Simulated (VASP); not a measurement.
# Sn2Ir (Fm-3m) in VASP: further runs

Runs on Sn2Ir. Level: PBEsol+D3(BJ). Tasks: single point.

Program: VASP 6.6.1. These are calculated values, not measurements. Logs are shortened: lines on timing, memory, paths and dates and some standing lists are left out, and cuts for length are marked.

## (1) The crystal as given

Symmetry: Fm-3m, No. 225, cubic system. Conventional cell: a = 6.164 Å, b = 6.164 Å, c = 6.164 Å, α = 90.00°, β = 90.00°, γ = 90.00°. Sn (site symmetry -43m) has 4 Ir at 2.67 Å as nearest neighbours. Ir (site symmetry m-3m) is surrounded by 8 Sn at 2.67 Å.

## (2) Single point, PBEsol+D3(BJ)

Contents of INCAR:

```
PREC = Accurate ; ENCUT = 520
EDIFF = 1E-7 ; ISMEAR = 0
SIGMA = 0.1 ; LREAL = False
LASPH = True ; NELM = 60
ALGO = Normal ; ISIF = 2
LWAVE = False ; LCHARG = False
GGA = PS ; IVDW = 12
NBANDS = 26
```

Contents of KPOINTS:

```
Automatic mesh
0
Gamma
  6 6 6
```

Contents of POSCAR:

```
Sn2Ir
1.0
    0.0000000000      3.0821339903      3.0821339903
    3.0821339903      0.0000000000      3.0821339903
    3.0821339903      3.0821339903      0.0000000000
Sn Ir
2 1
Direct
    0.2500000000      0.2500000000      0.2500000000
    0.7500000000      0.7500000000      0.7500000000
    0.0000000000      0.0000000000      0.0000000000
```

Potentials or basis: VASP PAW PBE potentials, release 64 (Sn_d, Ir).

The run is started by

```sh
> cat potpaw_PBE.64/Sn_d/POTCAR potpaw_PBE.64/Ir/POTCAR > POTCAR
> mpirun -np 1 vasp_std > vasp.out
```

OUTCAR:

```text
PREC = Accurate
   ENCUT = 520
   EDIFF = 1E-7
   ISMEAR = 0
   LREAL = False
   LASPH = True
   NELM = 60
   ISIF = 2
   GGA = PS
   IVDW = 12
 IVDW          = 12

 ion  position               nearest neighbor table
   1  0.250  0.250  0.250-   3 2.67   3 2.67   3 2.67   3 2.67   2 3.08   2 3.08   2 3.08   2 3.08
                             2 3.08   2 3.08
   2  0.750  0.750  0.750-   3 2.67   3 2.67   3 2.67   3 2.67   1 3.08   1 3.08   1 3.08   1 3.08
                             1 3.08   1 3.08
   3  0.000  0.000  0.000-   2 2.67   2 2.67   2 2.67   1 2.67   2 2.67   1 2.67   1 2.67   1 2.67

  LATTYP: Found a face centered cubic cell.
 ALAT       =     6.1642679806

  Lattice vectors:

 A1 = (   0.0000000000,   3.0821339903,   3.0821339903)
 A2 = (   3.0821339903,   0.0000000000,   3.0821339903)
 A3 = (   3.0821339903,   3.0821339903,   0.0000000000)

Analysis of symmetry for initial positions (statically):
=====================================================================
 Subroutine PRICEL returns:
 Original cell was already a primitive cell.

 Routine SETGRP: Setting up the symmetry group for a
 face centered cubic supercell.

 Subroutine GETGRP returns: Found 48 space group operations
 (whereof 48 operations were pure point group operations)
 out of a pool of 48 trial point group operations.

The static configuration has the point symmetry O_h .

Analysis of symmetry for dynamics (positions and initial velocities):
=====================================================================
 Subroutine PRICEL returns:
 Original cell was already a primitive cell.

 Routine SETGRP: Setting up the symmetry group for a
 face centered cubic supercell.

 Subroutine GETGRP returns: Found 48 space group operations
 (whereof 48 operations were pure point group operations)
 out of a pool of 48 trial point group operations.

The dynamic configuration has the point symmetry O_h .

 Subroutine INISYM returns: Found 48 space group operations
 (whereof 48 operations are pure point group operations),
 and found     1 'primitive' translations

----------------------------------------------------------------------------------------

                                     Primitive cell

  volume of cell :      58.5578

  direct lattice vectors                    reciprocal lattice vectors
     0.000000000  3.082133990  3.082133990    -0.162225264  0.162225264  0.162225264
     3.082133990  0.000000000  3.082133990     0.162225264 -0.162225264  0.162225264
     3.082133990  3.082133990  0.000000000     0.162225264  0.162225264 -0.162225264

  length of vectors
     4.358795690  4.358795690  4.358795690     0.280982399  0.280982399  0.280982399

  position of ions in fractional coordinates (direct lattice)
     0.250000000  0.250000000  0.250000000
     0.750000000  0.750000000  0.750000000
     0.000000000  0.000000000  0.000000000

  ion indices of the primitive-cell ions
   primitive index   ion index
                 1           1
                 2           2
                 3           3

----------------------------------------------------------------------------------------

 KPOINTS: Automatic mesh

Automatic generation of k-mesh.
 Grid dimensions read from file:
 generate k-points for:    6    6    6

 Generating k-lattice:

  Cartesian coordinates                     Fractional coordinates (reciprocal lattice)
    -0.027037544  0.027037544  0.027037544     0.166666667  0.000000000  0.000000000
     0.027037544 -0.027037544  0.027037544     0.000000000  0.166666667  0.000000000
     0.027037544  0.027037544 -0.027037544     0.000000000  0.000000000  0.166666667

  Length of vectors
     0.046830400  0.046830400  0.046830400

  Shift w.r.t. Gamma in fractional coordinates (k-lattice)
     0.000000000  0.000000000  0.000000000

 Subroutine IBZKPT returns following result:
 ===========================================

 Found     16 irreducible k-points:

 Following reciprocal coordinates:
            Coordinates               Weight
  0.000000  0.000000  0.000000      1.000000
  0.166667  0.000000  0.000000      8.000000
  0.333333  0.000000  0.000000      8.000000
  0.500000  0.000000  0.000000      4.000000
  0.166667  0.166667  0.000000      6.000000
  0.333333  0.166667  0.000000     24.000000
[... 8 lines left out ...]
 -0.333333  0.333333  0.166667     24.000000
 -0.333333  0.500000  0.166667     12.000000
   k-points           NKPTS =     16   k-points in BZ     NKDIM =     16   number of bands    NBANDS=     26
   number of dos      NEDOS =    301   number of ions     NIONS =      3
   total plane-waves  NPLWV =  32768
   dimension x,y,z NGX =    32 NGY =   32 NGZ =   32
   dimension x,y,z NGXF=    64 NGYF=   64 NGZF=   64
   ions per type =               2   1
   NGX,Y,Z   is equivalent  to a cutoff of  12.20, 12.20, 12.20 a.u.
   NGXF,Y,Z  is equivalent  to a cutoff of  24.41, 24.41, 24.41 a.u.
 SYSTEM =  unknown system
   PREC   = accura    normal or accurate (medium, high low for compatibility)
   ISTART =      0    job   : 0-new  1-cont  2-samecut
   ICHARG =      2    charge: 1-file 2-atom 10-const
   ISPIN  =      1    spin polarized calculation?
   LNONCOLLINEAR =      F non collinear calculations
   LSORBIT =      F    spin-orbit coupling
   LASPH  =      T    aspherical Exc in radial PAW
   ENCUT  =  520.0 eV  38.22 Ry    6.18 a.u.   8.10  8.10  8.10*2*pi/ulx,y,z
   NELM   =     60;   NELMIN=  2; NELMDL= -5     # of ELM steps
   EDIFF  = 0.1E-06   stopping-criterion for ELM
   LREAL  =      F    real-space projection
   EDIFFG = 0.1E-05   stopping-criterion for IOM
   NSW    =      0    number of steps for IOM
   IBRION =     -1    ionic relax: 0-MD 1-quasi-New 2-CG
   NFREE  =      0    steps in history (QN), initial steepest desc. (CG)
   ISIF   =      2    stress and relaxation
   ISYM   =      2    0-nonsym 1-usesym 2-fastsym
   POTIM  = 0.5000    time-step for ionic-motion
   TEBEG  =    0.0;   TEEND  =   0.0 temperature during run
   PSTRESS=    0.0 pullay stress
   NELECT =      37.0000    total number of electrons
   NUPDOWN=      -1.0000    fix difference up-down
   EMIN   =  10.00;   EMAX   =-10.00  energy-range for DOS
   EFERMI =   0.00;   METHOD = LEGACY
   ISMEAR =     0;   SIGMA  =   0.10  broadening in eV -4-tet -1-fermi 0-gaus
   EFERMI_NEDOS =   21; number of points for ismear=-14 and -15
   IALGO  =     38    algorithm
   IMIX   =      4    mixing-type and parameters
     AMIX     =   0.40;   BMIX     =  1.00
     AMIX_MAG =   1.60;   BMIX_MAG =  1.00
  volume/ion in A,a.u.               =      19.52       131.72
  Fermi-wavevector in a.u.,A,eV,Ry     =   1.404798  2.654683 26.850520  1.973458
  Thomas-Fermi vector in A             =   2.527324
   LORBIT       =      0    0 simple, 1 ext, 2 COOP (PROOUT), +10 PAW based schemes
   GGA     = PS    functional components
   LHFCALC =     F    Hartree Fock is set to
   AEXX    =    0.0000 exact exchange contribution
   IVDW    =    12    specifies the selected vdW correction
   LEPSILON=     F    determine dielectric tensor
   LRPA    =     F    only Hartree local field effects (RPA)
 non-spin polarized calculation
 Gauss-broadening in eV      SIGMA  =   0.10
  energy-cutoff  :      520.00
  volume of cell :       58.56
 maximum number of plane-waves:      1591
   NGX = 17   NGY = 17   NGZ = 17

 number of electron      36.9999988 magnetization

 Free energy of the ion-electron system (eV)
  ---------------------------------------------------
  ext. energy  EPLUGINS =         0.00000000
  ---------------------------------------------------
  free energy    TOTEN  =       -19.03898849 eV

  energy without entropy =      -19.03548195  energy(sigma->0) =      -19.03723522

 E-fermi :  10.1180     XC(G=0): -11.9392

 val. band max:       10.0250210823   @ k =   0.3333   0.1667   0.0000
 cond. band min:      10.2687649997   @ k =   0.3333   0.1667   0.0000
 fundamental gap:      0.2437439175
 Fermi energy:        10.1180320803

 k-point     1 :       0.0000    0.0000    0.0000
  band No.  band energies     occupation
      1     -11.5101      2.00000
      2     -11.5101      2.00000
      3     -11.3572      2.00000
      4     -11.3572      2.00000
      5     -11.3572      2.00000
      6     -11.1449      2.00000
[... 18 lines left out ...]
     25      14.6617      0.00000
     26      14.6617      0.00000

 k-point     2 :       0.1667    0.0000    0.0000
  band No.  band energies     occupation
      1     -11.4746      2.00000
      2     -11.4746      2.00000
      3     -11.3541      2.00000
      4     -11.3427      2.00000
      5     -11.3427      2.00000
      6     -11.1582      2.00000
[... 18 lines left out ...]
     25      16.0355      0.00000
     26      16.0355      0.00000

 k-point     3 :       0.3333    0.0000    0.0000
  band No.  band energies     occupation
      1     -11.3777      2.00000
      2     -11.3777      2.00000
      3     -11.3275      2.00000
      4     -11.3034      2.00000
      5     -11.3034      2.00000
      6     -11.1954      2.00000
[... 18 lines left out ...]
     25      17.9261      0.00000
     26      17.9261      0.00000

 k-point     4 :       0.5000    0.0000    0.0000
  band No.  band energies     occupation
      1     -11.2817      2.00000
      2     -11.2590      2.00000
      3     -11.2590      2.00000
      4     -11.2486      2.00000
      5     -11.2486      2.00000
      6     -11.2474      2.00000
[... 18 lines left out ...]
     25      19.2573      0.00000
     26      19.3413      0.00000

 k-point     5 :       0.1667    0.1667    0.0000
  band No.  band energies     occupation
      1     -11.5021      2.00000
      2     -11.4296      2.00000
      3     -11.3714      2.00000
      4     -11.3315      2.00000
      5     -11.3315      2.00000
      6     -11.1672      2.00000
[... 18 lines left out ...]
     25      17.5316      0.00000
     26      17.5316      0.00000

 k-point     6 :       0.3333    0.1667    0.0000
  band No.  band energies     occupation
      1     -11.4619      2.00000
      2     -11.3693      2.00000
      3     -11.3336      2.00000
      4     -11.2984      2.00000
      5     -11.2981      2.00000
      6     -11.2016      2.00000
[... 195 lines left out ...]
 k-point    13 :       0.5000    0.5000    0.0000
  band No.  band energies     occupation
      1     -11.4783      2.00000
      2     -11.4143      2.00000
      3     -11.3363      2.00000
      4     -11.2522      2.00000
      5     -11.2522      2.00000
      6     -11.2353      2.00000
[... 18 lines left out ...]
     25      19.9065      0.00000
     26      21.5302      0.00000

 k-point    14 :       0.5000    0.3333    0.1667
  band No.  band energies     occupation
      1     -11.4345      2.00000
      2     -11.3632      2.00000
      3     -11.2778      2.00000
      4     -11.2711      2.00000
      5     -11.2521      2.00000
      6     -11.2495      2.00000
[... 18 lines left out ...]
     25      18.7881      0.00000
     26      20.0211      0.00000

 k-point    15 :      -0.3333    0.3333    0.1667
  band No.  band energies     occupation
      1     -11.3677      2.00000
      2     -11.3675      2.00000
      3     -11.3289      2.00000
      4     -11.3044      2.00000
      5     -11.2482      2.00000
      6     -11.2419      2.00000
[... 18 lines left out ...]
     25      18.4951      0.00000
     26      21.1255      0.00000

 k-point    16 :      -0.3333    0.5000    0.1667
  band No.  band energies     occupation
      1     -11.4264      2.00000
      2     -11.3724      2.00000
      3     -11.3573      2.00000
      4     -11.2792      2.00000
      5     -11.2478      2.00000
      6     -11.2391      2.00000
[... 18 lines left out ...]
     25      20.4559      0.00000
     26      21.1458      0.00000

------------------------ aborting loop because EDIFF is reached ----------------------------------------

 Edisp (eV)   -1.61121

 E8    (eV) :    -1.1297

  FORCE on cell =-STRESS in cart. coord.  units (eV):
  Direction    XX          YY          ZZ          XY          YZ          ZX
  --------------------------------------------------------------------------------------
  -------------------------------------------------------------------------------------
  Total       3.56540     3.56540     3.56540    -0.00000    -0.00000    -0.00000
  in kB      97.55164    97.55164    97.55164    -0.00000    -0.00000    -0.00000
  external pressure =       97.55 kB  Pullay stress =        0.00 kB

 VOLUME and BASIS-vectors are now :
 -----------------------------------------------------------------------------
  energy-cutoff  :      520.00
  volume of cell :       58.56
      direct lattice vectors                 reciprocal lattice vectors
     0.000000000  3.082133990  3.082133990    -0.162225264  0.162225264  0.162225264
     3.082133990  0.000000000  3.082133990     0.162225264 -0.162225264  0.162225264
     3.082133990  3.082133990  0.000000000     0.162225264  0.162225264 -0.162225264

 POSITION                                       TOTAL-FORCE (eV/Angst)
 -----------------------------------------------------------------------------------
      1.54107      1.54107      1.54107         0.000000      0.000000      0.000000
      4.62320      4.62320      4.62320        -0.000000     -0.000000     -0.000000
      0.00000      0.00000      0.00000        -0.000000      0.000000      0.000000
 -----------------------------------------------------------------------------------
    total drift:                               -0.000000     -0.000000      0.000000

  FREE ENERGIE OF THE ION-ELECTRON SYSTEM (eV)
  ---------------------------------------------------
  free  energy   TOTEN  =       -20.6501934970 eV

  energy  without entropy=      -20.6466869575  energy(sigma->0) =      -20.64844023
```

It took 9.4 s on 1 thread of Intel Xeon 6975P-C (Granite Rapids), shared host; peak memory 0.19 GiB.

What came out:

```yaml
Free_energy: -20.6502 eV
Pressure: 9.8 GPa
Band_gap_on_the_k_mesh: none (metal or under the smearing width)
Dispersion_energy_per_atom: -0.537 eV
```

Caveat: the PAW data sets were made with another functional, which shifts forces and pressure a little; pairwise dispersion overbinds metals, which lowers pressure and volume.

## (3) Single point, PBEsol+D3(BJ)

This run uses another cell than the first one, of 20.09 Å³/atom, 1.029 times its volume.

Contents of INCAR:

```
SYSTEM = Sn2Ir
PREC = Accurate
ENCUT = 520
EDIFF = 1E-6
ISMEAR = 0
SIGMA = 0.1
LREAL = .FALSE.
LASPH = .TRUE.
NELM = 100
ALGO = Normal
ISIF = 2
LWAVE = .FALSE.
LCHARG = .FALSE.
GGA = PS
IVDW = 12
NBANDS = 26
```

Contents of KPOINTS:

```
Automatic mesh
0
G
  6 6 6
  0 0 0
```

Contents of POSCAR:

```
Sn2Ir
1.0
    0.0000000000      3.1116298877      3.1116298877
    3.1116298877      0.0000000000      3.1116298877
    3.1116298877      3.1116298877      0.0000000000
Sn Ir
2 1
Direct
    0.2500000000      0.2500000000      0.2500000000
    0.7500000000      0.7500000000      0.7500000000
    0.0000000000      0.0000000000      0.0000000000
```

Potentials or basis: VASP PAW PBE potentials, release 64 (Sn_d, Ir).

The run is started by

```sh
> cat potpaw_PBE.64/Sn_d/POTCAR potpaw_PBE.64/Ir/POTCAR > POTCAR
> mpirun -np 1 vasp_std > vasp.out
```

Run time: 12 s. Hardware: 1 thread of Intel Xeon 6975P-C (Granite Rapids), shared host; peak memory 0.21 GiB.

It converged, with:

| Property | Result |
| --- | --- |
| Free energy | -20.7263 eV |
| Pressure | 4.6 GPa |
| Band gap on the k mesh | none (metal or under the smearing width) |
| Dispersion energy per atom | -0.522 eV |

Levels at points of the mesh, in eV from the Fermi level:
```csv
k point,band 15,band 16,band 17,band 18,band 19,band 20,band 21,band 22,band 23,band 24
"(0.00, 0.00, 0.00)",-2.38,-2.38,-1.96,3.73,3.73,3.73,4.12,4.12,4.12,4.55
"(0.50, 0.00, 0.00)",-3.11,-2.30,-2.30,-0.13,-0.13,1.31,2.94,4.34,4.34,9.04
"(0.50, 0.50, 0.00)",-3.20,-2.74,-2.74,-2.39,-2.23,1.50,3.36,8.59,8.59,8.86
```

Caveat: the PAW data sets were made with another functional, which shifts forces and pressure a little; pairwise dispersion overbinds metals, which lowers pressure and volume. Spin-orbit coupling is left out, which matters for the levels of Ir.
